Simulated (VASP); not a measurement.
# EuN (Fm-3m) in VASP: single point with PBEsol

Aim: the single point of EuN with PBEsol.

Program: VASP 6.6.1. These are calculated values, not measurements. Logs are shortened: lines on timing, memory, paths and dates and some standing lists are left out, and cuts for length are marked.

## Step 1: The cell of the first run

It takes space group Fm-3m (No. 225, cubic). Conventional cell: a = 5.014 Å, b = 5.014 Å, c = 5.014 Å, α = 90.00°, β = 90.00°, γ = 90.00°. Eu (site symmetry m-3m) has 6 N at 2.51 Å within 3.3 Å. Within 3.3 Å of N (site symmetry m-3m) lie 6 Eu at 2.51 Å.

## Step 2: Single point, PBEsol, collinear spin, ferromagnetic start

Contents of INCAR:

```
SYSTEM = EuN
ALGO = Normal ; EDIFF = 1E-6
ENCUT = 600 ; GGA = PS
GGA_COMPAT = .False. ; ISIF = 2
ISMEAR = -1 ; ISPIN = 2
LASPH = .True. ; LCHARG = .True.
LELF = .True. ; LMAXMIX = 6
LORBIT = 11 ; LREAL = .False.
LVHAR = .True. ; LWAVE = .False.
MAGMOM = 7 0 ; NBANDS = 22
NELM = 200 ; PREC = Accurate
SIGMA = 0.05
```

Contents of KPOINTS:

```
k-points
0
Gamma
  12 12 12
  0 0 0
```

Contents of POSCAR:

```
EuN
1.0
    0.0000000000      2.5070000000      2.5070000000
    2.5070000000      0.0000000000      2.5070000000
    2.5070000000      2.5070000000      0.0000000000
Eu N
1 1
Direct
    0.0000000000      0.0000000000      0.0000000000
    0.5000000000      0.5000000000      0.5000000000
```

Potentials or basis: VASP PAW PBE potentials, release 64 (Eu, N).

Started as:

```sh
> cat potpaw_PBE.64/Eu/POTCAR potpaw_PBE.64/N/POTCAR > POTCAR
> mpirun -np 1 vasp_std > vasp.out
```

OUTCAR:

```text
SYSTEM = EuN
   EDIFF = 1E-6
   ENCUT = 600
   GGA = PS
   ISIF = 2
   ISMEAR = -1
   ISPIN = 2
   LASPH = .True.
   LORBIT = 11
   LREAL = .False.
   NELM = 200
   PREC = Accurate

 ion  position               nearest neighbor table
   1  0.000  0.000  0.000-   2 2.51   2 2.51   2 2.51   2 2.51   2 2.51   2 2.51
   2  0.500  0.500  0.500-   1 2.51   1 2.51   1 2.51   1 2.51   1 2.51   1 2.51

  LATTYP: Found a face centered cubic cell.
 ALAT       =     5.0140000000

  Lattice vectors:

 A1 = (   0.0000000000,   2.5070000000,   2.5070000000)
 A2 = (   2.5070000000,   0.0000000000,   2.5070000000)
 A3 = (   2.5070000000,   2.5070000000,   0.0000000000)

Analysis of symmetry for initial positions (statically):
=====================================================================
 Subroutine PRICEL returns:
 Original cell was already a primitive cell.

 Routine SETGRP: Setting up the symmetry group for a
 face centered cubic supercell.

 Subroutine GETGRP returns: Found 48 space group operations
 (whereof 48 operations were pure point group operations)
 out of a pool of 48 trial point group operations.

The static configuration has the point symmetry O_h .

Analysis of symmetry for dynamics (positions and initial velocities):
=====================================================================
 Subroutine PRICEL returns:
 Original cell was already a primitive cell.

 Routine SETGRP: Setting up the symmetry group for a
 face centered cubic supercell.

 Subroutine GETGRP returns: Found 48 space group operations
 (whereof 48 operations were pure point group operations)
 out of a pool of 48 trial point group operations.

The dynamic configuration has the point symmetry O_h .

Analysis of structural, dynamic, and magnetic symmetry:
=====================================================================
 Subroutine PRICEL returns:
 Original cell was already a primitive cell.

 Routine SETGRP: Setting up the symmetry group for a
 face centered cubic supercell.

 Subroutine GETGRP returns: Found 48 space group operations
 (whereof 48 operations were pure point group operations)
 out of a pool of 48 trial point group operations.

The overall configuration has the point symmetry O_h .

 Subroutine INISYM returns: Found 48 space group operations
 (whereof 48 operations are pure point group operations),
 and found     1 'primitive' translations

----------------------------------------------------------------------------------------

                                     Primitive cell

  volume of cell :      31.5132

  direct lattice vectors                    reciprocal lattice vectors
     0.000000000  2.507000000  2.507000000    -0.199441564  0.199441564  0.199441564
     2.507000000  0.000000000  2.507000000     0.199441564 -0.199441564  0.199441564
     2.507000000  2.507000000  0.000000000     0.199441564  0.199441564 -0.199441564

  length of vectors
     3.545433401  3.545433401  3.545433401     0.345442921  0.345442921  0.345442921

  position of ions in fractional coordinates (direct lattice)
     0.000000000  0.000000000  0.000000000
     0.500000000  0.500000000  0.500000000

  ion indices of the primitive-cell ions
   primitive index   ion index
                 1           1
                 2           2

----------------------------------------------------------------------------------------

 KPOINTS: k-points

Automatic generation of k-mesh.
 Grid dimensions read from file:
 generate k-points for:   12   12   12

 Generating k-lattice:

  Cartesian coordinates                     Fractional coordinates (reciprocal lattice)
    -0.016620130  0.016620130  0.016620130     0.083333333  0.000000000  0.000000000
     0.016620130 -0.016620130  0.016620130     0.000000000  0.083333333  0.000000000
     0.016620130  0.016620130 -0.016620130     0.000000000  0.000000000  0.083333333

  Length of vectors
     0.028786910  0.028786910  0.028786910

  Shift w.r.t. Gamma in fractional coordinates (k-lattice)
     0.000000000  0.000000000  0.000000000

 Subroutine IBZKPT returns following result:
 ===========================================

 Found     72 irreducible k-points:

 Following reciprocal coordinates:
            Coordinates               Weight
  0.000000  0.000000  0.000000      1.000000
  0.083333  0.000000  0.000000      8.000000
  0.166667  0.000000  0.000000      8.000000
  0.250000  0.000000  0.000000      8.000000
  0.333333  0.000000  0.000000      8.000000
  0.416667  0.000000  0.000000      8.000000
[... 16 lines left out ...]
  0.500000  0.166667  0.000000     24.000000
 -0.416667  0.166667  0.000000     24.000000
 [... further k-points ...]
   k-points           NKPTS =     72   k-points in BZ     NKDIM =     72   number of bands    NBANDS=     22
   number of dos      NEDOS =    301   number of ions     NIONS =      2
   total plane-waves  NPLWV =  21952
   dimension x,y,z NGX =    28 NGY =   28 NGZ =   28
   dimension x,y,z NGXF=    56 NGYF=   56 NGZF=   56
   ions per type =               1   1
   NGX,Y,Z   is equivalent  to a cutoff of  13.13, 13.13, 13.13 a.u.
   NGXF,Y,Z  is equivalent  to a cutoff of  26.26, 26.26, 26.26 a.u.
 SYSTEM =  EuN
   PREC   = accura    normal or accurate (medium, high low for compatibility)
   ISTART =      0    job   : 0-new  1-cont  2-samecut
   ICHARG =      2    charge: 1-file 2-atom 10-const
   ISPIN  =      2    spin polarized calculation?
   LNONCOLLINEAR =      F non collinear calculations
   LSORBIT =      F    spin-orbit coupling
   LASPH  =      T    aspherical Exc in radial PAW
   ENCUT  =  600.0 eV  44.10 Ry    6.64 a.u.   7.08  7.08  7.08*2*pi/ulx,y,z
   NELM   =    200;   NELMIN=  2; NELMDL= -5     # of ELM steps
   EDIFF  = 0.1E-05   stopping-criterion for ELM
   LREAL  =      F    real-space projection
   EDIFFG = 0.1E-04   stopping-criterion for IOM
   NSW    =      0    number of steps for IOM
   IBRION =     -1    ionic relax: 0-MD 1-quasi-New 2-CG
   NFREE  =      0    steps in history (QN), initial steepest desc. (CG)
   ISIF   =      2    stress and relaxation
   ISYM   =      2    0-nonsym 1-usesym 2-fastsym
   POTIM  = 0.5000    time-step for ionic-motion
   TEBEG  =    0.0;   TEEND  =   0.0 temperature during run
   PSTRESS=    0.0 pullay stress
   NELECT =      22.0000    total number of electrons
   NUPDOWN=      -1.0000    fix difference up-down
   EMIN   =  10.00;   EMAX   =-10.00  energy-range for DOS
   EFERMI =   0.00;   METHOD = LEGACY
   ISMEAR =    -1;   SIGMA  =   0.05  broadening in eV -4-tet -1-fermi 0-gaus
   EFERMI_NEDOS =   21; number of points for ismear=-14 and -15
   IALGO  =     38    algorithm
   IMIX   =      4    mixing-type and parameters
     AMIX     =   0.40;   BMIX     =  1.00
     AMIX_MAG =   1.60;   BMIX_MAG =  1.00
  volume/ion in A,a.u.               =      15.76       106.33
  Fermi-wavevector in a.u.,A,eV,Ry     =   1.452283  2.744418 28.696418  2.109127
  Thomas-Fermi vector in A             =   2.569683
   LORBIT       =     11    0 simple, 1 ext, 2 COOP (PROOUT), +10 PAW based schemes
   GGA     = PS    functional components
   LHFCALC =     F    Hartree Fock is set to
   AEXX    =    0.0000 exact exchange contribution
   IVDW    =     0    specifies the selected vdW correction
   LEPSILON=     F    determine dielectric tensor
   LRPA    =     F    only Hartree local field effects (RPA)
 spin polarized calculation
  energy-cutoff  :      600.00
  volume of cell :       31.51
 maximum number of plane-waves:      1067
   NGX = 15   NGY = 15   NGZ = 15

 number of electron      22.0000002 magnetization       5.9986292

 Free energy of the ion-electron system (eV)
  ---------------------------------------------------
  ext. energy  EPLUGINS =         0.00000000
  ---------------------------------------------------
  free energy    TOTEN  =       -22.62913295 eV

  energy without entropy =      -22.60408307  energy(sigma->0) =      -22.61660801

 E-fermi :   3.2796     XC(G=0): -11.6906

 val. band max:        3.2773882269   @ k =  -0.1667   0.2500   0.0833
 cond. band min:       3.2882863937   @ k =   0.2500   0.0000   0.0000
 fundamental gap:      0.0108981668
 Fermi energy:         3.2796039634

 spin component 1

 k-point     1 :       0.0000    0.0000    0.0000
  band No.  band energies     occupation
      1     -37.2327      1.00000
      2     -15.3123      1.00000
      3     -15.3123      1.00000
      4     -15.3123      1.00000
      5      -9.0572      1.00000
      6       1.9808      1.00000
[... 14 lines left out ...]
     21       8.7247      0.00000
     22      14.4366      0.00000
[... 552 lines left out ...]
  band No.  band energies     occupation
      1     -37.1048      1.00000
      2     -16.5682      1.00000
      3     -15.6523      1.00000
      4     -15.4634      1.00000
      5      -7.5441      1.00000
      6       0.1366      1.00000
[... 14 lines left out ...]
     21      14.3296      0.00000
     22      16.2065      0.00000

 [... further k-points ...]

 spin component 2

 k-point     1 :       0.0000    0.0000    0.0000
  band No.  band energies     occupation
      1     -34.4531      1.00000
      2     -13.2289      1.00000
      3     -13.2289      1.00000
      4     -13.2289      1.00000
      5      -9.4290      1.00000
      6       2.7395      0.99998
[... 14 lines left out ...]
     21       9.6047      0.00000
     22      15.5470      0.00000
[... 552 lines left out ...]
  band No.  band energies     occupation
      1     -34.2897      1.00000
      2     -14.9169      1.00000
      3     -13.6417      1.00000
      4     -13.3998      1.00000
      5      -7.7352      1.00000
      6       0.2238      1.00000
[... 14 lines left out ...]
     21      15.3627      0.00000
     22      16.9454      0.00000

 [... further k-points ...]

------------------------ aborting loop because EDIFF is reached ----------------------------------------

  FORCE on cell =-STRESS in cart. coord.  units (eV):
  Direction    XX          YY          ZZ          XY          YZ          ZX
  --------------------------------------------------------------------------------------
  -------------------------------------------------------------------------------------
  Total       -0.6730962     -0.6730962     -0.6730962     -0.0000000      0.0000000     -0.0000000
  in kB      -34.2211613    -34.2211613    -34.2211613     -0.0000000      0.0000000     -0.0000000
  external PRESSURE =     -34.2211613 kB  Pullay stress =       0.0000000 kB

 VOLUME and BASIS-vectors are now :
 -----------------------------------------------------------------------------
  energy-cutoff  :      600.00
  volume of cell :       31.51
      direct lattice vectors                 reciprocal lattice vectors
     0.000000000  2.507000000  2.507000000    -0.199441564  0.199441564  0.199441564
     2.507000000  0.000000000  2.507000000     0.199441564 -0.199441564  0.199441564
     2.507000000  2.507000000  0.000000000     0.199441564  0.199441564 -0.199441564

 POSITION                                       TOTAL-FORCE (eV/Angst)
 -----------------------------------------------------------------------------------
      0.00000      0.00000      0.00000        -0.000000      0.000000     -0.000000
      2.50700      2.50700      2.50700         0.000000     -0.000000      0.000000
 -----------------------------------------------------------------------------------
    total drift:                                0.000000      0.000000      0.000000

  FREE ENERGIE OF THE ION-ELECTRON SYSTEM (eV)
  ---------------------------------------------------
  free  energy   TOTEN  =       -22.6291329471 eV

  energy  without entropy=      -22.6040830722  energy(sigma->0) =      -22.61660801

 total charge

# of ion       s       p       d       f       tot
--------------------------------------------------
    1        2.049   5.739   0.572   6.281  14.641
    2        1.252   2.329   0.000   0.000   3.581
--------------------------------------------------
tot          3.301   8.069   0.572   6.281  18.222

 magnetization (x)

# of ion       s       p       d       f       tot
--------------------------------------------------
    1       -0.007  -0.093   0.096   6.150   6.146
    2       -0.015  -0.298   0.000   0.000  -0.314
--------------------------------------------------
tot         -0.022  -0.392   0.096   6.150   5.833
```

Wall time 1.8 min (1 thread of Intel Xeon 8481C, shared host); peak memory 0.27 GiB.

Results:

```
Free energy                                           : -22.6291 eV
Pressure                                              : -3.4 GPa
Band gap on the k mesh                                : zero (filled and empty bands overlap)
Net moment                                            : 6.00 μB per cell
Site moments                                          : Eu +6.15; N -0.31 μB
Valence electrons inside the program's atomic spheres : Eu 14.64; N 3.58
```

Caveat: the cell stands under tension; the PAW data sets were made with another functional, which shifts forces and pressure a little; spin-orbit coupling is left out, which moves the levels of the heavy elements; a cell with one magnetic atom can't hold antiferromagnetic order, which such compounds often take; semilocal functionals describe open f shells poorly, which spoils levels, moments and volumes. The state reached can hang on the start; a lower one may exist.
